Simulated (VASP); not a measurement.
# NbRh (P4/mmm) in VASP: a series of runs

One crystal, NbRh, is run at these levels: PBEsol; tasks: single point, relaxation of cell and atoms.

Everything below comes from runs of VASP 6.6.1. Logs are shortened: lines on timing, memory, paths and dates and some standing lists are left out, and cuts for length are marked.

## (1) The undisturbed crystal

Symmetry: P4/mmm, No. 123, tetragonal system. Conventional cell: a = 2.827 Å, b = 2.827 Å, c = 3.834 Å, α = 90.00°, β = 90.00°, γ = 90.00°. Nb (site symmetry 4/mmm) is surrounded by 8 Rh at 2.77 Å and 4 Nb at 2.83 Å. Around Rh (site symmetry 4/mmm) lie 8 Nb at 2.77 Å and 4 Rh at 2.83 Å.

## (2) Single point, PBEsol (cell and atoms relaxed tightly for response)

The input, INCAR:

```
PREC = Accurate
ENCUT = 520
EDIFF = 1E-7
ISMEAR = -1
SIGMA = 0.15
LREAL = False
LASPH = True
NELM = 100
ALGO = Normal
ISIF = 2
LWAVE = False
LCHARG = True
GGA = PS
LELF = True
LVHAR = True
NBANDS = 21
```

The input, KPOINTS:

```
regular mesh
0
Gamma
  14 14 12
```

The input, POSCAR:

```
NbRh
1.0
    2.8297140601      0.0000000000      0.0000000000
    0.0000000000      2.8297140601      0.0000000000
    0.0000000000      0.0000000000      3.8334927936
Nb Rh
1 1
Direct
    0.0000000000      0.0000000000      0.0000000000
    0.5000000000      0.5000000000      0.5000000000
```

Potentials or basis: VASP PAW PBE potentials, release 64 (Nb_sv, Rh_pv).

Run with:

```
$ cat potpaw_PBE.64/Nb_sv/POTCAR potpaw_PBE.64/Rh_pv/POTCAR > POTCAR
$ mpirun -np 1 vasp_std > vasp.out
```

OUTCAR:

```text
PREC = Accurate
   ENCUT = 520
   EDIFF = 1E-7
   ISMEAR = -1
   LREAL = False
   LASPH = True
   NELM = 100
   ISIF = 2
   GGA = PS

 ion  position               nearest neighbor table
   1  0.000  0.000  0.000-   2 2.77   2 2.77   2 2.77   2 2.77   2 2.77   2 2.77   2 2.77   2 2.77

   2  0.500  0.500  0.500-   1 2.77   1 2.77   1 2.77   1 2.77   1 2.77   1 2.77   1 2.77   1 2.77

  LATTYP: Found a simple tetragonal cell.
 ALAT       =     2.8297140601
 C/A-ratio  =     1.3547279733

  Lattice vectors:

 A1 = (   2.8297140601,   0.0000000000,   0.0000000000)
 A2 = (   0.0000000000,   2.8297140601,   0.0000000000)
 A3 = (   0.0000000000,   0.0000000000,   3.8334927936)

Analysis of symmetry for initial positions (statically):
=====================================================================
 Subroutine PRICEL returns:
 Original cell was already a primitive cell.

 Routine SETGRP: Setting up the symmetry group for a
 simple tetragonal supercell.

 Subroutine GETGRP returns: Found 16 space group operations
 (whereof 16 operations were pure point group operations)
 out of a pool of 16 trial point group operations.

The static configuration has the point symmetry D_4h.

Analysis of symmetry for dynamics (positions and initial velocities):
=====================================================================
 Subroutine PRICEL returns:
 Original cell was already a primitive cell.

 Routine SETGRP: Setting up the symmetry group for a
 simple tetragonal supercell.

 Subroutine GETGRP returns: Found 16 space group operations
 (whereof 16 operations were pure point group operations)
 out of a pool of 16 trial point group operations.

The dynamic configuration has the point symmetry D_4h.

 Subroutine INISYM returns: Found 16 space group operations
 (whereof 16 operations are pure point group operations),
 and found     1 'primitive' translations

----------------------------------------------------------------------------------------

                                     Primitive cell

  volume of cell :      30.6959

  direct lattice vectors                    reciprocal lattice vectors
     2.829714060  0.000000000  0.000000000     0.353392597  0.000000000  0.000000000
[... 75 lines left out ...]
   NGXF,Y,Z  is equivalent  to a cutoff of  28.20, 28.20, 26.02 a.u.
 SYSTEM =  unknown system
   PREC   = accura    normal or accurate (medium, high low for compatibility)
   ISTART =      0    job   : 0-new  1-cont  2-samecut
   ICHARG =      2    charge: 1-file 2-atom 10-const
   ISPIN  =      1    spin polarized calculation?
   LNONCOLLINEAR =      F non collinear calculations
   LSORBIT =      F    spin-orbit coupling
   LASPH  =      T    aspherical Exc in radial PAW
   ENCUT  =  520.0 eV  38.22 Ry    6.18 a.u.   5.26  5.26  7.13*2*pi/ulx,y,z
   NELM   =    100;   NELMIN=  2; NELMDL= -5     # of ELM steps
   EDIFF  = 0.1E-06   stopping-criterion for ELM
   LREAL  =      F    real-space projection
   EDIFFG = 0.1E-05   stopping-criterion for IOM
   NSW    =      0    number of steps for IOM
   IBRION =     -1    ionic relax: 0-MD 1-quasi-New 2-CG
   NFREE  =      0    steps in history (QN), initial steepest desc. (CG)
   ISIF   =      2    stress and relaxation
   ISYM   =      2    0-nonsym 1-usesym 2-fastsym
   POTIM  = 0.5000    time-step for ionic-motion
   TEBEG  =    0.0;   TEEND  =   0.0 temperature during run
   PSTRESS=    0.0 pullay stress
   NELECT =      28.0000    total number of electrons
   NUPDOWN=      -1.0000    fix difference up-down
   EMIN   =  10.00;   EMAX   =-10.00  energy-range for DOS
   EFERMI =   0.00;   METHOD = LEGACY
   ISMEAR =    -1;   SIGMA  =   0.15  broadening in eV -4-tet -1-fermi 0-gaus
   EFERMI_NEDOS =   21; number of points for ismear=-14 and -15
   IALGO  =     38    algorithm
   IMIX   =      4    mixing-type and parameters
     AMIX     =   0.40;   BMIX     =  1.00
     AMIX_MAG =   1.60;   BMIX_MAG =  1.00
  volume/ion in A,a.u.               =      15.35       103.57
  Fermi-wavevector in a.u.,A,eV,Ry     =   1.587697  3.000312 34.297313  2.520781
  Thomas-Fermi vector in A             =   2.686815
   LORBIT       =      0    0 simple, 1 ext, 2 COOP (PROOUT), +10 PAW based schemes
   GGA     = PS    functional components
   LHFCALC =     F    Hartree Fock is set to
   AEXX    =    0.0000 exact exchange contribution
   IVDW    =     0    specifies the selected vdW correction
   LEPSILON=     F    determine dielectric tensor
   LRPA    =     F    only Hartree local field effects (RPA)
 non-spin polarized calculation
  energy-cutoff  :      520.00
  volume of cell :       30.70
 maximum number of plane-waves:       852
 NGX is ok and might be reduce to    24
   NGX = 11   NGY = 11   NGZ = 15

 number of electron      27.9999997 magnetization

 Free energy of the ion-electron system (eV)
  ---------------------------------------------------
  ext. energy  EPLUGINS =         0.00000000
  ---------------------------------------------------
  free energy    TOTEN  =       -20.00776685 eV

  energy without entropy =      -19.88156253  energy(sigma->0) =      -19.94466469

 E-fermi :  12.0172     XC(G=0): -13.5188

 val. band max:       12.0153204767   @ k =   0.5000   0.0714   0.3333
 cond. band min:      12.0224907905   @ k =   0.3571   0.3571   0.2500
 fundamental gap:      0.0071703137
 Fermi energy:        12.0172401522

 k-point     1 :       0.0000    0.0000    0.0000
  band No.  band energies     occupation
      1     -42.7603      2.00000
      2     -34.4188      2.00000
      3     -34.1959      2.00000
      4     -34.1959      2.00000
      5     -18.8546      2.00000
      6     -18.2960      2.00000
[... 565 lines left out ...]
     20      24.2817      0.00000
     21      24.3952      0.00000

 [... further k-points ...]
[... 5 lines left out ...]
  --------------------------------------------------------------------------------------
  -------------------------------------------------------------------------------------
  Total       -0.0392260     -0.0392260     -0.0484489      0.0000000      0.0000000      0.0000000
  in kB       -2.0474109     -2.0474109     -2.5288011      0.0000000      0.0000000      0.0000000
  external PRESSURE =      -2.2078743 kB  Pullay stress =       0.0000000 kB

 VOLUME and BASIS-vectors are now :
 -----------------------------------------------------------------------------
  energy-cutoff  :      520.00
  volume of cell :       30.70
      direct lattice vectors                 reciprocal lattice vectors
     2.829714060  0.000000000  0.000000000     0.353392597  0.000000000  0.000000000
     0.000000000  2.829714060  0.000000000     0.000000000  0.353392597  0.000000000
     0.000000000  0.000000000  3.833492794     0.000000000  0.000000000  0.260858714

 POSITION                                       TOTAL-FORCE (eV/Angst)
 -----------------------------------------------------------------------------------
      0.00000      0.00000      0.00000         0.000000      0.000000      0.000000
      1.41486      1.41486      1.91675         0.000000      0.000000      0.000000
 -----------------------------------------------------------------------------------
    total drift:                                0.000000      0.000000     -0.000000

  FREE ENERGIE OF THE ION-ELECTRON SYSTEM (eV)
  ---------------------------------------------------
  free  energy   TOTEN  =       -20.0077668460 eV

  energy  without entropy=      -19.8815625270  energy(sigma->0) =      -19.94466469
```

OSZICAR:

```text
N       E                     dE             d eps       ncg     rms          rms(c)
DAV:   1     0.313827992833E+03    0.31383E+03   -0.16883E+04 10592   0.148E+03
DAV:   2    -0.961309806143E+01   -0.32344E+03   -0.31517E+03 11345   0.512E+02
DAV:   3    -0.206584543023E+02   -0.11045E+02   -0.10578E+02 16000   0.897E+01
DAV:   4    -0.211781472132E+02   -0.51969E+00   -0.51608E+00 14858   0.150E+01
DAV:   5    -0.211942991533E+02   -0.16152E-01   -0.16145E-01 15639   0.245E+00    0.119E+01
DAV:   6    -0.201496645850E+02    0.10446E+01   -0.25898E+00 13340   0.151E+01    0.345E+00
DAV:   7    -0.201352892736E+02    0.14375E-01   -0.14665E+00 16872   0.833E+00    0.334E+00
DAV:   8    -0.200064631685E+02    0.12883E+00   -0.57675E-01 12262   0.509E+00    0.107E+00
DAV:   9    -0.200079152976E+02   -0.14521E-02   -0.21939E-02 12624   0.153E+00    0.130E-01
DAV:  10    -0.200077286706E+02    0.18663E-03   -0.17362E-03 13966   0.341E-01    0.570E-02
DAV:  11    -0.200077680096E+02   -0.39339E-04   -0.98652E-05 15438   0.931E-02    0.143E-02
DAV:  12    -0.200077674579E+02    0.55173E-06   -0.10058E-05 15656   0.282E-02    0.754E-03
DAV:  13    -0.200077669548E+02    0.50305E-06   -0.83970E-07 14108   0.865E-03    0.889E-04
DAV:  14    -0.200077668129E+02    0.14198E-06   -0.24251E-08  8061   0.168E-03    0.284E-04
DAV:  15    -0.200077668460E+02   -0.33159E-07   -0.84973E-09  7522   0.846E-04
   1 F= -.20007767E+02 E0= -.19944665E+02  d E =-.126204E+00
```

stdout:

```text
POSCAR found type information on POSCAR NbRh
 POSCAR found :  2 types and       2 ions
 scaLAPACK will be used
 -----------------------------------------------------------------------------
|                                                                             |
|                                                                             |
|     You enforced a specific xc type in the INCAR file but a different       |
|     I HOPE YOU KNOW WHAT YOU ARE DOING!                                     |
|                                                                             |
 -----------------------------------------------------------------------------

 LDA part: xc-table for (Slater+PW92), standard interpolation
 POSCAR, INCAR and KPOINTS ok, starting setup
 FFT: planning ... GRIDC
 FFT: planning ... GRID_SOFT
 FFT: planning ... GRID
 WAVECAR not read
 entering main loop
```

Run time: 1.8 min. Hardware: 1 thread of Intel Xeon Platinum 8259CL at 2.50GHz (Skylake/Cascade Lake), shared host; peak memory 0.28 GiB.

Results:

| Quantity | Value |
| --- | --- |
| Free energy | -20.0078 eV |
| Pressure | -0.2 GPa |
| Band gap on the k mesh | none (metal or under the smearing width) |

Caveat: the PAW data sets were made with another functional, which shifts forces and pressure a little.

## (3) Relaxation of cell and atoms, PBEsol (cell and atoms relaxed tightly for response)

The input, INCAR:

```
SYSTEM = NbRh
PREC     = Accurate       ! precision mode
ENCUT    = 600            ! plane-wave cutoff, eV
EDIFF    = 1E-6           ! SCF threshold, eV
ISMEAR   = -1             ! smearing method
SIGMA    = 0.15           ! smearing width, eV
LREAL    = .False.        ! projectors in reciprocal space
LASPH    = .True.         ! aspherical terms in the spheres
NELM     = 100            ! most SCF steps
ALGO     = Normal         ! electronic algorithm
ISIF     = 3              ! what is computed and relaxed
LWAVE    = .False.        ! write WAVECAR
LCHARG   = .False.        ! write CHGCAR
GGA      = PS             ! functional
IBRION   = 2              ! ionic algorithm
NSW      = 80             ! ionic steps
EDIFFG   = -0.001         ! ionic threshold
```

The input, KPOINTS:

```
Automatic mesh
0
Gamma
  14 14 12
  0 0 0
```

The input, POSCAR:

```
NbRh
1.0
    2.8274428271      0.0000000000      0.0000000000
    0.0000000000      2.8274428271      0.0000000000
    0.0000000000      0.0000000000      3.8341477406
Nb Rh
1 1
Direct
    0.0000000000      0.0000000000      0.0000000000
    0.5000000000      0.5000000000      0.5000000000
```

Potentials or basis: VASP PAW PBE potentials, release 64 (Nb_sv, Rh_pv).

Run with:

```
$ cat potpaw_PBE.64/Nb_sv/POTCAR potpaw_PBE.64/Rh_pv/POTCAR > POTCAR
$ mpirun -np 1 vasp_std > vasp.out
```

Run time: 16 min. Hardware: 1 thread of Intel Xeon Platinum 8259CL at 2.50GHz (Skylake/Cascade Lake), shared host; peak memory 0.31 GiB.

It converged, with:

- Free energy: -20.0080 eV
- Relaxed volume: 15.33 Å³/atom
- Relaxed cell: a = 2.829 Å, b = 2.829 Å, c = 3.831 Å, α = 90.00°, β = 90.00°, γ = 90.00°
- Space group after relaxing (to 0.05 Å): P4/mmm (No. 123)
- Energy gained by relaxing: 0.0 meV/atom
- Ionic steps: 47
- Pressure after relaxing: 0.0 GPa
- Band gap on the k mesh: none (metal or under the smearing width)

Final structure:
```
CELL_PARAMETERS angstrom
2.82899 0.00000 0.00000
0.00000 2.82899 0.00000
0.00000 0.00000 3.83129
ATOMIC_POSITIONS crystal
Nb 0.00000 0.00000 0.00000
Rh 0.50000 0.50000 0.50000
```

Levels at points of the mesh, in eV from the Fermi level:
```tsv
k point	band 10	band 11	band 12	band 13	band 14	band 15	band 16	band 17	band 18
(0.00, 0.00, 0.00)	-5.05	-2.26	-2.26	-1.02	-0.64	1.14	4.20	4.20	4.32
(0.50, 0.00, 0.00)	-3.10	-3.00	-1.80	-1.68	-1.48	-1.30	1.26	2.64	2.86
(0.50, 0.50, 0.00)	-4.97	-4.97	0.59	1.40	3.42	3.42	3.69	3.69	3.92
(0.00, 0.00, 0.50)	-4.15	-2.51	-1.57	-1.52	-1.52	-0.48	1.18	1.98	1.98
(0.50, 0.00, 0.50)	-2.50	-2.49	-2.36	-0.49	1.04	1.06	1.61	3.18	4.18
(0.50, 0.50, 0.50)	-3.21	-3.21	-1.94	-1.94	-1.35	0.59	2.70	6.16	8.70
```

Caveat: the PAW data sets were made with another functional, which shifts forces and pressure a little.
